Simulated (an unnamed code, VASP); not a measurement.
# Cross-check of AlAs between VASP and the unnamed code

Aim: how closely do two programs agree when they are given the same cell, functional and k mesh? The cell is taken from a series of VASP runs on this material, whose earlier steps may have relaxed, scaled or displaced it; both programs get it as it stands. Other levels of theory on this material are compared in a session of their own.

Method: plane waves, with VASP 6.6.1 beside it; band structure at PBEsol, spin-orbit coupling, in the unnamed code.

**1. Starting point**

The structure is cubic, space group F-43m (No. 216). The conventional cell has a = 5.661 Å, b = 5.661 Å, c = 5.661 Å, α = 90.00°, β = 90.00°, γ = 90.00°. Nearest to Al lie 4 As at 2.45 Å. Nearest to As lie 4 Al at 2.45 Å. Farther neighbours are not listed.

**2. The unnamed code: band structure, PBEsol, spin-orbit coupling**

The unnamed code runs on its fully relativistic PAW (standard-fr) files.

Levels along a path test the potential and the projectors away from the mesh points.

Input file input.yaml:

```yaml
crystal:
  lattice:
    - [0.0, 2.8304, 2.8304]
    - [2.8304, 0.0, 2.8304]
    - [2.8304, 2.8304, 0.0]
  atoms:
    - { symbol: Al, position: [0.0, 0.0, 0.0] }
    - { symbol: As, position: [0.25, 0.25, 0.25] }
hamiltonian:
  xc: pbesol
  pseudopotentials: { kind: paw_fr }
magnetization:
  noncollinear: true
  spin_orbit: true
kpoints:
  mp_grid: { grid: [8, 8, 8] }
  band_path:
    path:
      - [0.0, 0.0, 0.0]
      - [0.16667, 0.0, 0.16667]
      - [0.33333, 0.0, 0.33333]
      - [0.5, 0.0, 0.5]
      - [0.5, 0.08333, 0.58333]
      - [0.5, 0.18333, 0.68333]
      - [0.5, 0.25, 0.75]
      - [0.45, 0.3, 0.75]
      - [0.40833, 0.34167, 0.75]
      - [0.35, 0.35, 0.7]
      - [0.225, 0.225, 0.45]
      - [0.075, 0.075, 0.15]
      - [0.03333, 0.03333, 0.03333]
      - [0.23333, 0.23333, 0.23333]
      - [0.4, 0.4, 0.4]
      - [0.51667, 0.46667, 0.51667]
      - [0.55833, 0.38333, 0.55833]
      - [0.60833, 0.28333, 0.60833]
      - [0.60833, 0.25, 0.64167]
      - [0.55833, 0.25, 0.69167]
      - [0.51667, 0.25, 0.73333]
      - [0.5, 0.3, 0.7]
      - [0.5, 0.38333, 0.61667]
      - [0.5, 0.48333, 0.51667]
      - [0.475, 0.475, 0.55]
      - [0.425, 0.425, 0.65]
      - [0.38333, 0.38333, 0.73333]
      - [0.59167, 0.18333, 0.59167]
      - [0.55, 0.1, 0.55]
      - [0.5, 0.0, 0.5]
    npoints: 1
scf:
  occupations: { method: gaussian, width: 0.02 }
  n_extra_bands: 14
output:
  forces: true
  stress: true
  eigenvalues: true
```

Started as:

```
> dft run input.yaml --threads 2 --pin off --max-ram 4608MiB --backend cpu --events-out ev --progress --plain --runs-dir out
```

Numbers of over 12 decimals in the logs are rounded to 6 here.

The program printed:

```text
scf.n_extra_bands = 14 over 18 filled bands (N_el = 18.0): the run solves 32 bands
Engine: dft, aarch64-unknown-linux-gnu
Pseudopotentials: kind: paw_fr
Pseudopotential: Al, paw_fr, valence charge 3, recommended cutoff 420 eV (normal), Al.paw#standard-fr
Pseudopotential: As, paw_fr, valence charge 15, recommended cutoff 420 eV (normal), As.paw#standard-fr
Functional definition: PBEsol
  exchange = pbesol_x
  correlation = pbesol_c
non-collinear run that drives no moment, with spin-orbit: no starting moment large enough to seed its density (crystal.atoms[].spin), no starting occupations that ask for one, no magnetisation constraint and no magnetic field, so the semilocal B_xc is pinned to zero
Crystal: 2 atoms, lattice volume = 45.350 Å³
Basis set: ecut = 420 eV, 893 PW (Γ), exchange–correlation on 54×54×54 points (8 copies of the dense FFT grid, shifted against one another)
Bands: 32, of which v1, the nominal top of the filled ones, is band 18 counted from 1 (17 counted from 0)
Symmetry: 24 space group operations + 24 with time reversal
Magnetic group: BNS 216.75 (UNI 1577), of the structure as read, at distance tolerance 3.6e-5 Å
k-points: 29 of 512 (time reversal used)
Projection manifold: j_resolved (fully-relativistic pseudo-atomic orbitals)
Non-local potential: Al, projectors of the file, l = 0: 2, l = 1: 4, l = 2: 2
Non-local potential: As, projectors of the file, l = 0: 2, l = 1: 4, l = 2: 6, l = 3: 2
PAW form: soft (Blöchl's): semilocal exchange-correlation on the pseudo side does not see the compensation charge
PAW frozen core: Al, regenerated for the run's functional, and the local potential with it (the file was generated under x = pbe(κ = 0.804, μ = 0.219515), c = pbe(β = 0.066725))
PAW frozen core: As, regenerated for the run's functional, and the local potential with it (the file was generated under x = pbe(κ = 0.804, μ = 0.219515), c = pbe(β = 0.066725))
PAW one-centre angular grid: Al, 110 points (default); XC on 64 Gauss nodes
PAW one-centre angular grid: As, 590 points (default); XC on 64 Gauss nodes
Initial density: superposition of atomic densities (chi_scale 0.1, normalization cell, long waves kept (reshape's long-wave potential 0.00 eV rms))
Initial wavefunctions: pseudopotential atomic-orbital guess
Functional: x = pbesol(κ = 0.804, μ = 0.123457), c = pbesol(β = 0.046)
SCF iter   1: F=—  HF=-5338.738812 eV  |F-HF|=—  |Δ(HF+E_count)|=         —  Δρ=3.62e-2  dr2=6.62e-1  dr2_m=0.00e0 (ungated)  ethr=3.10e-3  |M|=0.00e0 ∫|m|=0.00e0 μB  |m|>n=0.0e0 m-floor=0.0e0 τ_xc=0.0e0  β_m=0.30  ⟨swp⟩=7.1  Hψ=6184  notcnv=0  defer=65
preconditioner: auto → none  [insulator: Δε(μ)=1.666 eV  Ē_g=12.377 eV  σ=0.020 eV  W_gap=1.00  n_scr=14 (ndim 8)  ℏωp=15.6 eV  f_vac=0.000  D(μ)=0.00/eV (n_scr^D=0)  ε∞_Penn≈2.6]
SCF iter   2: F=—  HF=-5338.617751 eV  |F-HF|=—  |Δ(HF+E_count)|=   1.21e-1  Δρ=2.36e-2  dr2=2.30e-1  dr2_m=0.00e0 (ungated)  ethr=3.10e-3  |M|=0.00e0 ∫|m|=0.00e0 μB  |m|>n=0.0e0 m-floor=0.0e0 τ_xc=0.0e0  β_m=0.50  ⟨swp⟩=2.0  Hψ=1340  notcnv=0  defer=205
SCF iter   3: F=—  HF=-5338.565039 eV  |F-HF|=—  |Δ(HF+E_count)|=   5.27e-2  Δρ=4.66e-3  dr2=6.69e-3  dr2_m=0.00e0 (ungated)  ethr=1.28e-3  |M|=0.00e0 ∫|m|=0.00e0 μB  |m|>n=0.0e0 m-floor=0.0e0 τ_xc=0.0e0  β_m=0.53  ⟨swp⟩=2.6  Hψ=1024  notcnv=0  defer=220
SCF iter   4: F=—  HF=-5338.563746 eV  |F-HF|=—  |Δ(HF+E_count)|=   1.29e-3  Δρ=1.09e-3  dr2=2.93e-4  dr2_m=0.00e0 (ungated)  ethr=3.72e-5  |M|=0.00e0 ∫|m|=0.00e0 μB  |m|>n=0.0e0 m-floor=0.0e0 τ_xc=0.0e0  β_m=0.58  ⟨swp⟩=2.3  Hψ=1387  notcnv=0  defer=222
SCF iter   5: F=—  HF=-5338.563722 eV  |F-HF|=—  |Δ(HF+E_count)|=   2.40e-5  Δρ=1.94e-4  dr2=8.20e-6  dr2_m=0.00e0 (ungated)  ethr=1.63e-6  |M|=0.00e0 ∫|m|=0.00e0 μB  |m|>n=0.0e0 m-floor=0.0e0 τ_xc=0.0e0  β_m=0.67  ⟨swp⟩=2.1  Hψ=968  notcnv=0  defer=222
SCF iter   6: F=—  HF=-5338.563724 eV  |F-HF|=—  |Δ(HF+E_count)|=   2.44e-6  Δρ=2.54e-5  dr2=1.31e-7  dr2_m=0.00e0 (ungated)  ethr=4.56e-8  |M|=0.00e0 ∫|m|=0.00e0 μB  |m|>n=0.0e0 m-floor=0.0e0 τ_xc=0.0e0  β_m=0.83  ⟨swp⟩=2.1  Hψ=970  notcnv=0  defer=222
SCF iter   7: F=-5338.563724 eV  HF=-5338.563724 eV  |F-HF|=7.93e-10  |Δ(HF+E_count)|=   7.92e-8  Δρ=1.87e-6  dr2=1.16e-9  dr2_m=0.00e0 (ungated)  ethr=5.56e-10  |M|=0.00e0 ∫|m|=0.00e0 μB  |m|>n=0.0e0 m-floor=0.0e0 τ_xc=0.0e0  ⟨swp⟩=9.9  Hψ=4520  notcnv=0
SCF 1 converged in 7 iterations: F = -5338.563724 eV  dr2 = 1.16e-9
  greatest PAW one-centre occupation: 0.999 electrons in one spin orbital (limit 2), on the As atom at site 1 (counted from 0), in its partial waves of l = 2
NSCF: frozen V_eff on 30 k-points
SCF converged after 7 iterations
Magnetization: |M| = 0.0000 μB,  M = (+0.0000, +0.0000, +0.0000) μB
Absolute magnetization: 0.0000 μB (∫|m|)
  site 0: m = (+0.0000, +0.0000, +0.0000) μB, |m| = 0.0000 μB  (R = 1.01 Å)
  site 1: m = (+0.0000, +0.0000, +0.0000) μB, |m| = 0.0000 μB  (R = 1.01 Å)
Free energy (F): -5338.563724 eV
Harris-Foulkes:  -5338.563724 eV  (|F-HF|=7.93e-10)
Internal energy: -5338.563724 eV  (E = F + TS)
E sigma→0 (E₀):  -5338.563724 eV
Fermi energy:    6.987477 eV
--- Per-component energies (eV) ---
  E_band       = -268.437348
  E_kinetic    = 126.778639
  E_local      = -2116.131781  (includes V_loc(G=0)·N_el)
  E_nonlocal   = -657.310959
  E_hartree    = 1130.154306
  E_xc         = -118.036517
  E_vxc        = -108.403572  (∫ρ·V_xc dr)
  E_paw        = -2248.670423  (= ΣΔE_a)
  E_vpaw       = 226.321115  (= ΣTr[D̂ρ^β])
  E_aug_tail   = 0.000005  (compensation charges beyond the density's cutoff)
  E_ewald      = -1456.336059
  E_core_change = 0.989066  (= ΣΔE_core)
  E_smearing   = -0.000000  (= −TS)
  E_closure    = 0.000000  (closes the sum)
  Σ components = -5338.563724   (vs F -5338.563724, Δ=0.00e0)
--- Forces (eV/Å), atoms counted from 1 ---
  atom   1  Al     0.00000000    -0.00000000     0.00000000
  atom   2  As    -0.00000000     0.00000000     0.00000000
  max |Σ_I F_I| component: 1.75e-16 eV/Å
--- Stress (GPa, compression-positive) ---
        0.535693      -0.000000      -0.000000
        0.000000       0.535693       0.000000
        0.000000       0.000000       0.535693
  P = ⅓ Tr σ = 0.5357 GPa (5.357 kbar)
--- Band table (eV; the first three rows and the last of 29) ---
  k-point 0: bands = [... 14 lower, 6.3716, 6.3716, 6.3716, 6.3716, 8.2365, 8.2365, 10.5253, 10.5253, ... 10 higher]
  k-point 1: bands = [... 14 lower, 6.0210, 6.0210, 6.2069, 6.2071, 9.0037, 9.0037, 10.8119, 10.8119, ... 10 higher]
  k-point 2: bands = [... 14 lower, 5.7024, 5.7024, 5.8844, 5.8846, 8.8307, 8.8307, 11.1466, 11.1466, ... 10 higher]
  k-point 28: bands = [... 14 lower, 2.9951, 3.1225, 3.4273, 3.4320, 10.5045, 10.5061, 11.8410, 11.9180, ... 10 higher]
```

It took 13 s on 2 threads of Arm Neoverse N1, shared host; peak memory 0.43 GiB.

**3. VASP: band structure, PBEsol, spin-orbit coupling**

The same cell, functional, mesh and smearing now go to VASP, with its own data sets and cutoff.

Lines of VASP's logs that name or quote its potential files are left out.

Input file INCAR:

```
SYSTEM = AlAs
PREC = Accurate
ENCUT = 400
EDIFF = 1E-06
NELM = 100
ISMEAR = 0
SIGMA = 0.02
LREAL = .FALSE.
ALGO = Normal
GGA = PS
LNONCOLLINEAR = .TRUE.
MAGMOM = 0 0 0 0 0 0
NBANDS = 20
GGA_COMPAT = .FALSE.
LASPH = .TRUE.
LSORBIT = .TRUE.
LORBIT = 11
LWAVE = .FALSE.
LCHARG = .FALSE.
KPAR = 4
ISIF = 2
```

Input file POSCAR:

```
AlAs
1.0
    0.0000000000      2.8304000000      2.8304000000
    2.8304000000      0.0000000000      2.8304000000
    2.8304000000      2.8304000000      0.0000000000
Al As
1 1
Direct
    0.0000000000      0.0000000000      0.0000000000
    0.2500000000      0.2500000000      0.2500000000
```

Input file KPOINTS:

```
Automatic mesh
0
Gamma
8 8 8
0 0 0
```

Input file KPOINTS_OPT:

```
Line mode
16
Line-mode
Reciprocal
  0.00000000   0.00000000   0.00000000 GAMMA
  0.50000000   0.00000000   0.50000000 X

  0.50000000   0.00000000   0.50000000 X
  0.50000000   0.25000000   0.75000000 W

  0.50000000   0.25000000   0.75000000 W
  0.37500000   0.37500000   0.75000000 K

  0.37500000   0.37500000   0.75000000 K
  0.00000000   0.00000000   0.00000000 GAMMA

  0.00000000   0.00000000   0.00000000 GAMMA
  0.50000000   0.50000000   0.50000000 L

  0.50000000   0.50000000   0.50000000 L
  0.62500000   0.25000000   0.62500000 U

  0.62500000   0.25000000   0.62500000 U
  0.50000000   0.25000000   0.75000000 W

  0.50000000   0.25000000   0.75000000 W
  0.50000000   0.50000000   0.50000000 L

  0.50000000   0.50000000   0.50000000 L
  0.37500000   0.37500000   0.75000000 K

  0.62500000   0.25000000   0.62500000 U
  0.50000000   0.00000000   0.50000000 X
```

PAW data sets: Al and As (PBE family, release 64).

Started as:

```
> mpirun -np 4 vasp_ncl
```

The program printed:

```text
[banner, memory and clock lines left out]
running    4 mpi-ranks, on    1 nodes
 distrk:  each k-point on    1 cores,    4 groups
 distr:  one band on    1 cores,    1 groups

 POSCAR found type information on POSCAR AlAs
 POSCAR found :  2 types and       2 ions
|                                                                             |
|               ----> ADVICE to this user running VASP <----                  |
|                                                                             |
|     You enforced a specific xc type in the INCAR file but a different       |
|     [... a line on the potential file left out ...]
|     I HOPE YOU KNOW WHAT YOU ARE DOING!                                     |
|                                                                             |

 LDA part: xc-table for (Slater+PW92), standard interpolation
 POSCAR, INCAR and KPOINTS ok, starting setup
 FFT: planning ... GRIDC
 FFT: planning ... GRID_SOFT
 FFT: planning ... GRID
 WAVECAR not read
 entering main loop
       N       E                     dE             d eps       ncg     rms          rms(c)
DAV:   1     0.148043886026E+02    0.14804E+02   -0.22859E+03  1720   0.502E+02
DAV:   2    -0.893344759268E+01   -0.23738E+02   -0.21742E+02  2252   0.983E+01
DAV:   3    -0.103292928952E+02   -0.13958E+01   -0.13853E+01  2220   0.225E+01
DAV:   4    -0.103429736757E+02   -0.13681E-01   -0.13678E-01  2020   0.268E+00
DAV:   5    -0.103432422018E+02   -0.26853E-03   -0.26852E-03  2064   0.379E-01    0.328E+00
DAV:   6    -0.101227951538E+02    0.22045E+00   -0.15369E-01  1940   0.233E+00    0.187E+00
DAV:   7    -0.100758439907E+02    0.46951E-01   -0.10748E-01  2052   0.182E+00    0.624E-01
DAV:   8    -0.100742375314E+02    0.16065E-02   -0.82834E-03  1848   0.577E-01    0.119E-01
DAV:   9    -0.100742318968E+02    0.56346E-05   -0.33830E-04  1996   0.138E-01    0.717E-02
DAV:  10    -0.100742668484E+02   -0.34952E-04   -0.47772E-05  2068   0.397E-02    0.330E-02
DAV:  11    -0.100742826463E+02   -0.15798E-04   -0.37314E-05  1912   0.388E-02    0.778E-03
DAV:  12    -0.100742818956E+02    0.75076E-06   -0.28555E-06  1860   0.109E-02
   1 F= -.10074282E+02 E0= -.10074282E+02  d E =-.659173E-29  mag=     0.0000     0.0000    -0.0000
 Start KPOINTS_OPT (optional k-point list driver)
k-point batch [1-43\160]
       N       E                     dE             ncg
DAV:   1     0.672356026022E+03   -0.80191E+04     1720
DAV:   2    -0.281228096479E+03   -0.95358E+03     2340
DAV:   3    -0.330944011494E+03   -0.49716E+02     2244
DAV:   4    -0.331396041987E+03   -0.45203E+00     2060
DAV:   5    -0.331405206486E+03   -0.91645E-02     2152
DAV:   6    -0.331405499806E+03   -0.29332E-03     2112
DAV:   7    -0.331405512543E+03   -0.12737E-04     2036
DAV:   8    -0.331405513010E+03   -0.46683E-06     1580
[...]
k-point batch [130-160\160]
       N       E                     dE             ncg
DAV:   1     0.298873919768E+04   -0.69167E+04     1240
DAV:   2     0.231793554644E+04   -0.67080E+03     1632
DAV:   3     0.228420709363E+04   -0.33728E+02     1628
DAV:   4     0.228390220388E+04   -0.30489E+00     1396
DAV:   5     0.228389597373E+04   -0.62301E-02     1552
DAV:   6     0.228389577290E+04   -0.20083E-03     1468
DAV:   7     0.228389576428E+04   -0.86176E-05     1488
DAV:   8     0.228389576396E+04   -0.31590E-06      972
```

Hardware: 4 MPI ranks of AMD EPYC 7R43 (Zen 3), shared host.

[end of part 1 of 2]

[Lines on the potential files, build, host, timing and source positions are cut from VASP's logs without a mark.]

[Logs are printed without paths, hosts, clocks, repeated set-up lines and the standing remarks that a program may print on its own settings, such as how far it seeks lower states.]

[Hosts, paths, dates, database ids (printed as entryN), source tags and the programs' standing remarks are cut or masked in the printed files.]
